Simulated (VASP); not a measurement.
# Converging a slab model of a single sheet of MoS2, part 4 of 4

Aim: find which settings matter for a slab model of a single sheet of MoS2, and what they cost.

VASP 6.6.1, plane waves and PAW; the level of theory is named at each step.

So far, highest filled level below the vacuum (eV): step 2 (the base run, PBEsol) 5.96; step 3 (another mesh, mesh points along a 3, k-mesh 3×3×1, PBEsol) 5.89; step 11 (a lower cutoff, ENCUT 210, PBEsol) 5.94; step 12 (a lower cutoff, ENCUT 280, PBEsol) 5.96; step 15 (another level, functional LDA, disp none) 6.17.

## (17) Another level, functional RPBE, disp none

This step: RPBE, no spin polarisation; plane waves and PAW (S, Mo) (VASP 6.6.1).

Contents of INCAR:

```
SYSTEM = MoS2
PREC = Normal
ENCUT = 350
EDIFF = 1E-06
NELM = 120
ISMEAR = 0
SIGMA = 0.05
LREAL = .FALSE.
ALGO = Normal
GGA = RP
NBANDS = 15
LORBIT = 11
LWAVE = .FALSE.
LCHARG = .FALSE.
KPAR = 4
IDIPOL = 3
LDIPOL = .TRUE.
DIPOL = 0.5 0.5 0.5
LVHAR = .TRUE.
LVACPOTAV = .TRUE.
```

Contents of POSCAR:

```
MoS2
1.0
    3.1690000000      0.0000000000      0.0000000000
   -1.5845000000      2.7444345050      0.0000000000
    0.0000000000      0.0000000000     18.1302960000
S Mo
2 1
Direct
    0.6666666670      0.3333333330      0.5863277690
    0.6666666670      0.3333333330      0.4136722310
    0.3333333330      0.6666666670      0.5000000000
```

Contents of KPOINTS:

```
Automatic mesh
0
Gamma
9 9 1
0 0 0
```

PAW data sets: S and Mo (PBE family, release 64).

Launch:

```
$ mpirun -np 4 vasp_std
```

What it wrote:

```text
[... set-up lines as in an earlier step ...]
 entering main loop
       N       E                     dE             d eps       ncg     rms          rms(c)
DAV:   1     0.108366967499E+03    0.10837E+03   -0.53134E+03   360   0.669E+02
DAV:   2    -0.119423857618E+02   -0.12031E+03   -0.11455E+03   561   0.166E+02
DAV:   3    -0.219219632853E+02   -0.99796E+01   -0.98662E+01   507   0.573E+01
DAV:   4    -0.220943522954E+02   -0.17239E+00   -0.17173E+00   473   0.909E+00
[...]
DAV:  21    -0.205721725656E+02   -0.20896E-05   -0.73435E-08   362   0.132E-03    0.479E-04
DAV:  22    -0.205721739654E+02   -0.13998E-05   -0.67932E-08   299   0.964E-04    0.442E-04
DAV:  23    -0.205721740719E+02   -0.10647E-06   -0.15931E-08   362   0.642E-04
 [... a notice as in an earlier step ...]

   1 F= -.20572174E+02 E0= -.20572174E+02  d E =-.183407E-12
```

It took 3.2 s on 4 MPI ranks of Intel Xeon 6975P-C (Granite Rapids), shared host; peak memory 0.59 GiB.

Parts of OUTCAR (step 17):

```text
  Total        1.2430782      1.2430782      0.6281743     -0.0000000      0.0000000      0.0000000
  in kB       12.6307469     12.6307469      6.3827927     -0.0000000      0.0000000      0.0000000
  external PRESSURE =      10.5480955 kB  Pullay stress =       0.0000000 kB

 POSITION                                       TOTAL-FORCE (eV/Angst)
 -----------------------------------------------------------------------------------
      1.58450      0.91481     10.63030        -0.000000      0.000000      0.225063
      1.58450      0.91481      7.50000         0.000000     -0.000000     -0.225063
     -0.00000      1.82962      9.06515        -0.000000      0.000000      0.000000
 -----------------------------------------------------------------------------------
    total drift:                               -0.000002      0.000001      0.000000

  FREE ENERGIE OF THE ION-ELECTRON SYSTEM (eV)
  ---------------------------------------------------
  free  energy   TOTEN  =       -20.5721740719 eV

  energy  without entropy=      -20.5721740719  energy(sigma->0) =      -20.57217407

[... 2 parts as in an earlier step ...]

[... 1 further part left out ...]
[key lines of the parts left out:]
E-fermi :  -1.8446
```

Against the base run its depth below the vacuum changes by -0.13 eV.

## (18) Another level, functional optB88-vdW, disp nonlocal

This step: optB88-vdW, no spin polarisation; plane waves and PAW (S, Mo) (VASP 6.6.1).

Changes to INCAR since step 17:

```diff
@@ -9,3 +9,8 @@
 ALGO = Normal
-GGA = RP
+GGA = BO
+AGGAC = 0
+LUSE_VDW = .TRUE.
+PARAM1 = 0.1833333333
+PARAM2 = 0.22
+LASPH = .TRUE.
 NBANDS = 15
```

POSCAR is that of step 17.

KPOINTS is that of step 17.

Launch:

```
$ mpirun -np 4 vasp_std
```

What it wrote:

```text
[banner, memory and clock lines left out]
running    4 mpi-ranks, on    1 nodes
[...]
|                                                                             |
|               ----> ADVICE to this user running VASP <----                  |
|                                                                             |
|     You have switched on vdW-DFT.                                           |
|     This routine was written and supplied by Jiri Klimes. We recommend      |
|     that you carefully read and cite the following publications:            |
|       J. Klimes, D.R. Bowler, A. Michelides                                 |
|          J. Phys.: Cond Matt. 22 022201 (2010)                              |
|       J. Klimes, D.R. Bowler, A. Michelides                                 |
|          Phys. Rev. B. 83, 195131 (2011)                                    |
|     and references therein.                                                 |
|                                                                             |

 [... a notice as in an earlier step ...]

 LDA part: xc-table for (Slater+PW92), standard interpolation
 POSCAR, INCAR and KPOINTS ok, starting setup
[...]
entering main loop
       N       E                     dE             d eps       ncg     rms          rms(c)
DAV:   1     0.112507748058E+03    0.11251E+03   -0.52928E+03   360   0.669E+02
DAV:   2    -0.691035320860E+01   -0.11942E+03   -0.11296E+03   569   0.165E+02
DAV:   3    -0.173400216449E+02   -0.10430E+02   -0.10300E+02   493   0.582E+01
DAV:   4    -0.175237480210E+02   -0.18373E+00   -0.18298E+00   480   0.932E+00
[...]
DAV:  23    -0.159516136039E+02    0.11605E-04   -0.19835E-05   367   0.327E-02    0.962E-04
DAV:  24    -0.159516096610E+02    0.39429E-05   -0.16229E-06   409   0.998E-03    0.738E-04
DAV:  25    -0.159516095442E+02    0.11680E-06   -0.18304E-06   312   0.114E-02
 [... a notice as in an earlier step ...]

   1 F= -.15951610E+02 E0= -.15951610E+02  d E =-.502541E-14
```

Wall time 32 s (4 MPI ranks); peak memory 1.2 GiB; 2.1 min of CPU time.

From OUTCAR (step 18):

```text
  Total        0.8150955      0.8150955      0.7717244      0.0000000      0.0000000      0.0000000
  in kB        8.2820737      8.2820737      7.8413854      0.0000000      0.0000000      0.0000000
  external PRESSURE =       8.1351776 kB  Pullay stress =       0.0000000 kB

 POSITION                                       TOTAL-FORCE (eV/Angst)
 -----------------------------------------------------------------------------------
      1.58450      0.91481     10.63030        -0.000000      0.000000      0.266171
      1.58450      0.91481      7.50000        -0.000000      0.000000     -0.266171
     -0.00000      1.82962      9.06515         0.000000      0.000000     -0.000000
 -----------------------------------------------------------------------------------
    total drift:                                0.000024     -0.000014     -0.000000

  FREE ENERGIE OF THE ION-ELECTRON SYSTEM (eV)
  ---------------------------------------------------
  free  energy   TOTEN  =       -15.9516095442 eV

  energy  without entropy=      -15.9516095442  energy(sigma->0) =      -15.95160954

[... 2 parts as in an earlier step ...]

[... 1 further part left out ...]
[key lines of the parts left out:]
E-fermi :  -2.1415
```

Against the base run its depth below the vacuum changes by +0.23 eV.

## (19) Another level, functional r2SCAN, disp none

This step: r2SCAN, no spin polarisation; plane waves and PAW (S, Mo) (VASP 6.6.1).

Changes to INCAR since step 18:

```diff
@@ -9,7 +9,3 @@
 ALGO = Normal
-GGA = BO
-AGGAC = 0
-LUSE_VDW = .TRUE.
-PARAM1 = 0.1833333333
-PARAM2 = 0.22
+METAGGA = R2SCAN
 LASPH = .TRUE.
```

POSCAR is that of step 18.

KPOINTS is that of step 18.

Launch:

```
$ mpirun -np 4 vasp_std
```

What it wrote:

```text
[banner, memory and clock lines left out]
running    4 mpi-ranks, on    1 nodes
[...]
[... a notice as in an earlier step ...]

 LDA part: xc-table for (None), standard interpolation
 POSCAR, INCAR and KPOINTS ok, starting setup
[...]
entering main loop
       N       E                     dE             d eps       ncg     rms          rms(c)
DAV:   1     0.828813996478E+02    0.82881E+02   -0.53891E+03   360   0.674E+02
DAV:   2    -0.391875737465E+02   -0.12207E+03   -0.11645E+03   560   0.169E+02
DAV:   3    -0.492427629906E+02   -0.10055E+02   -0.99372E+01   493   0.585E+01
DAV:   4    -0.494160264409E+02   -0.17326E+00   -0.17267E+00   481   0.913E+00
[...]
DAV:  19    -0.449434261294E+02   -0.63989E-05   -0.27787E-06   437   0.150E-02    0.365E-03
DAV:  20    -0.449434353618E+02   -0.92324E-05   -0.16122E-06   432   0.127E-02    0.292E-03
DAV:  21    -0.449434347301E+02    0.63177E-06   -0.49128E-07   314   0.680E-03
 [... a notice as in an earlier step ...]

   1 F= -.44943435E+02 E0= -.44943435E+02  d E =-.369601E-13
```

It took 9.8 s on 4 MPI ranks; peak memory 0.62 GiB.

OUTCAR, selected parts (step 19):

```text
  Total        0.3195651      0.3195651     -0.3570126      0.0000000      0.0000000     -0.0000000
  in kB        3.2470574      3.2470574     -3.6275556      0.0000000      0.0000000     -0.0000000
  external PRESSURE =       0.9555197 kB  Pullay stress =       0.0000000 kB

 POSITION                                       TOTAL-FORCE (eV/Angst)
 -----------------------------------------------------------------------------------
      1.58450      0.91481     10.63030         0.000000     -0.000000     -0.095335
      1.58450      0.91481      7.50000         0.000000     -0.000000      0.095335
     -0.00000      1.82962      9.06515        -0.000000      0.000000      0.000000
 -----------------------------------------------------------------------------------
    total drift:                                0.000001     -0.000001      0.000000

  FREE ENERGIE OF THE ION-ELECTRON SYSTEM (eV)
  ---------------------------------------------------
  free  energy   TOTEN  =       -44.9434347301 eV

  energy  without entropy=      -44.9434347301  energy(sigma->0) =      -44.94343473

[... 2 parts as in an earlier step ...]

[... 1 further part left out ...]
[key lines of the parts left out:]
E-fermi :  -2.1136
```

Against the base run its depth below the vacuum changes by +0.17 eV.

## (20) Side by side

Times are for 4 MPI ranks of Intel Xeon 6975P-C (Granite Rapids), shared host. Results by setting:

```csv
no.,functional,highest filled level below the vacuum (eV),time,memory (GiB)
1,LDA,6.175,2.6 s,0.54
2,PBE,5.924,3.2 s,0.6
3,RPBE,5.829,3.2 s,0.59
4,optB88-vdW,6.197,32 s,1.2
5,r2SCAN,6.137,9.8 s,0.62
```

## (21) With spin orbit coupling

This step: PBEsol, spin-orbit coupling, no spin polarisation; plane waves and PAW (S, Mo) (VASP 6.6.1).

For heavy elements spin-orbit coupling shifts the highest filled levels.

Changes to INCAR since step 19:

```diff
@@ -9,5 +9,10 @@
 ALGO = Normal
-METAGGA = R2SCAN
+GGA = PS
+LNONCOLLINEAR = .TRUE.
+MAGMOM = 0 0 0 0 0 0 0 0 0
+NBANDS = 30
+GGA_COMPAT = .FALSE.
 LASPH = .TRUE.
-NBANDS = 15
+LSORBIT = .TRUE.
+LMAXMIX = 4
 LORBIT = 11
```

POSCAR is that of step 19.

KPOINTS is that of step 19.

Launch:

```
$ mpirun -np 4 vasp_ncl
```

What it wrote:

```text
[... set-up lines as in an earlier step ...]
 entering main loop
       N       E                     dE             d eps       ncg     rms          rms(c)
DAV:   1     0.106677239969E+03    0.10668E+03   -0.53187E+03  1148   0.675E+02
DAV:   2    -0.121608214285E+02   -0.11884E+03   -0.11297E+03  1652   0.174E+02
DAV:   3    -0.246364790857E+02   -0.12476E+02   -0.12283E+02  1508   0.627E+01
DAV:   4    -0.249371194986E+02   -0.30064E+00   -0.29958E+00  1412   0.114E+01
[...]
DAV:  22    -0.233820170743E+02   -0.43769E-05   -0.11412E-07  1048   0.153E-03    0.701E-04
DAV:  23    -0.233820199858E+02   -0.29115E-05   -0.11305E-07   984   0.126E-03    0.585E-04
DAV:  24    -0.233820206208E+02   -0.63497E-06   -0.30006E-08   858   0.841E-04
 [... a notice as in an earlier step ...]

   1 F= -.23382021E+02 E0= -.23382021E+02  d E =-.173561E-10  mag=     0.0000     0.0000     0.0000
```

It took 19 s on 4 MPI ranks; peak memory 1.1 GiB; 74 s of CPU time.

From OUTCAR (step 21):

```text
  Total       -1.1853821     -1.1853821     -0.9206418      0.0000000      0.0000000      0.0000000
  in kB      -12.0445048    -12.0445048     -9.3545152      0.0000000      0.0000000      0.0000000
  external PRESSURE =     -11.1478416 kB  Pullay stress =       0.0000000 kB

 POSITION                                       TOTAL-FORCE (eV/Angst)
 -----------------------------------------------------------------------------------
      1.58450      0.91481     10.63030         0.000000     -0.000000     -0.272708
      1.58450      0.91481      7.50000         0.000000     -0.000000      0.272708
     -0.00000      1.82962      9.06515        -0.000000      0.000000     -0.000000
 -----------------------------------------------------------------------------------
    total drift:                               -0.000002      0.000001     -0.000000

  FREE ENERGIE OF THE ION-ELECTRON SYSTEM (eV)
  ---------------------------------------------------
  free  energy   TOTEN  =       -23.3820206208 eV

  energy  without entropy=      -23.3820206208  energy(sigma->0) =      -23.38202062

 magnetization (x)
# of ion       s       p       d       tot
------------------------------------------
    1        0.000   0.000   0.000   0.000
    2        0.000   0.000   0.000   0.000
    3        0.000   0.000  -0.000  -0.000
--------------------------------------------------
tot          0.000   0.000  -0.000  -0.000

 magnetization (y)
# of ion       s       p       d       tot
------------------------------------------
    1        0.000   0.000   0.000   0.000
    2        0.000   0.000   0.000   0.000
    3       -0.000   0.000   0.000  -0.000
--------------------------------------------------
tot         -0.000   0.000   0.000  -0.000

 magnetization (z)
# of ion       s       p       d       tot
------------------------------------------
    1       -0.000  -0.000   0.000  -0.000
    2       -0.000   0.000   0.000  -0.000
    3       -0.000   0.000   0.000  -0.000
--------------------------------------------------
tot         -0.000  -0.000   0.000  -0.000

[... 1 part as in an earlier step ...]

[... 2 further parts left out ...]
[key lines of the parts left out:]
E-fermi :  -1.9345
```

LASPH is switched on together with spin-orbit coupling, so the change from the scalar run holds both.

Numbers from this step:

| Property | Result |
| --- | --- |
| electronic cycles | 24 |
| free energy (TOTEN) | -23.38 eV |
| Fermi energy | -1.935 eV |
| vacuum levels | 3.742, 3.742 eV |
| ionisation potentials of the upper and lower face | 5.882, 5.882 eV |
| electron affinities of the upper and lower face | 4.234, 4.234 eV |
| highest filled level below the vacuum | 5.882 eV |
| gap on the k-mesh | 1.648 eV |
| least direct gap on the k-mesh | 1.648 eV |

Against the base run its depth below the vacuum changes by -0.08 eV.

## (22) The ladder

Times are for 4 MPI ranks of Intel Xeon 6975P-C (Granite Rapids), shared host. The series side by side:

```csv
no.,run,electronic cycles,bands,irreducible k-points,free energy (TOTEN) (eV),pressure (GPa),time,memory (GiB)
1,base run,22,15,12,-23.36,-1.118,3.2 s,0.6
2,series over the cutoff,23,15,12,-23.26,-3.030,1.8 s,0.51
3,series over the cutoff,23,15,12,-23.34,-1.333,2.6 s,0.53
4,series over the smearing,22,15,12,-23.36,-1.118,3 s,0.6
5,series over the smearing,22,15,12,-23.36,-1.117,3 s,0.59
6,with spin orbit coupling,24,30,19,-23.38,-1.115,19 s,1.1
```

## (23) All runs together

This step: slab, study of settings, base PBEsol; plane waves and PAW (VASP 6.6.1).

No new run; the numbers come from the runs before.

Numbers from this step:

* highest filled level below the vacuum: 5.963 eV

Energies of other functionals are not comparable and are left out. All runs:

```csv
change from the base run,level below the vacuum (eV),shift (eV),energy change (meV/atom),core seconds
base,5.963,0,0,12.8
mesh 3 x 3,5.89,-0.073,-12.5,6.4
mesh 6 x 6,5.962,-0.002,0.4,10.4
mesh 12 x 12,5.963,0,0,15.2
vacuum 5 A,-,-,10.5,6.4
vacuum 8 A,5.946,-0.018,0,8
vacuum 24 A,5.964,0.001,0.1,18.4
cutoff 210 eV,5.941,-0.022,32.9,7.2
cutoff 280 eV,5.963,0,7,10.4
smearing 0.02 eV,5.963,0,0,12
smearing 0.4 eV,5.963,0,0,12
LDA,6.175,0.212,-,10.4
PBE,5.923,-0.04,-,12.8
RPBE,5.829,-0.134,-,12.8
optB88-vdW,6.197,0.233,-,128
r2SCAN,6.137,0.173,-,39.2
spin-orbit coupling,5.882,-0.082,-,76
```

## (24) Results

* highest filled level below the vacuum: 5.96 eV

In words: The base run puts the highest filled level 5.96 eV below the vacuum at the upper face. Among the meshes tried the largest shift is -0.07 eV (mesh 3 x 3, at 0.5 times the cost). Among the vacuum widths the largest shift is -0.02 eV (vacuum 8 A, at 0.62 times the cost). Among the lower cutoffs the largest shift is -0.02 eV (cutoff 210 eV, at 0.56 times the cost). The smearing widths shift it by about 0.01 eV or less. With vacuum 5 A no flat vacuum forms, so no level is given there, and the line on vacuum widths holds for the others alone. The functionals span 0.37 eV, from RPBE to optB88-vdW. The program warns that it found no field-free region at its default tolerance, also in runs whose level could not be checked against a flat part of the potential; that adds doubt to those levels. The thickness of the slab was not varied, and the small cell can't reconstruct. The run with spin-orbit coupling also switches on LASPH, which the base run lacks. Costs come from a shared host, and the base run also writes a finer density of states, so small ratios mean little. All runs hold the atoms as cut and share one family of PAW data sets, so relaxation and each functional's own lattice are left out. LASPH is on in the runs with optB88-vdW and r2SCAN and off in those with LDA, PBE, PBEsol and RPBE, so these rows differ in more than the functional.

[Lines on the potential files, build, host, timing and source positions are cut from VASP's logs without a mark.]

[Logs are printed without paths, hosts, clocks, repeated set-up lines and the standing remarks that a program may print on its own settings, such as how far it seeks lower states.]

[Hosts, paths, dates, database ids (printed as entryN), source tags and the programs' standing remarks are cut or masked in the printed files.]

[Runs that stopped without an error message from VASP are left out.]

[In band tables of VASP the shares of atoms and orbitals are scaled to a sum of 1 inside the atoms' spheres.]
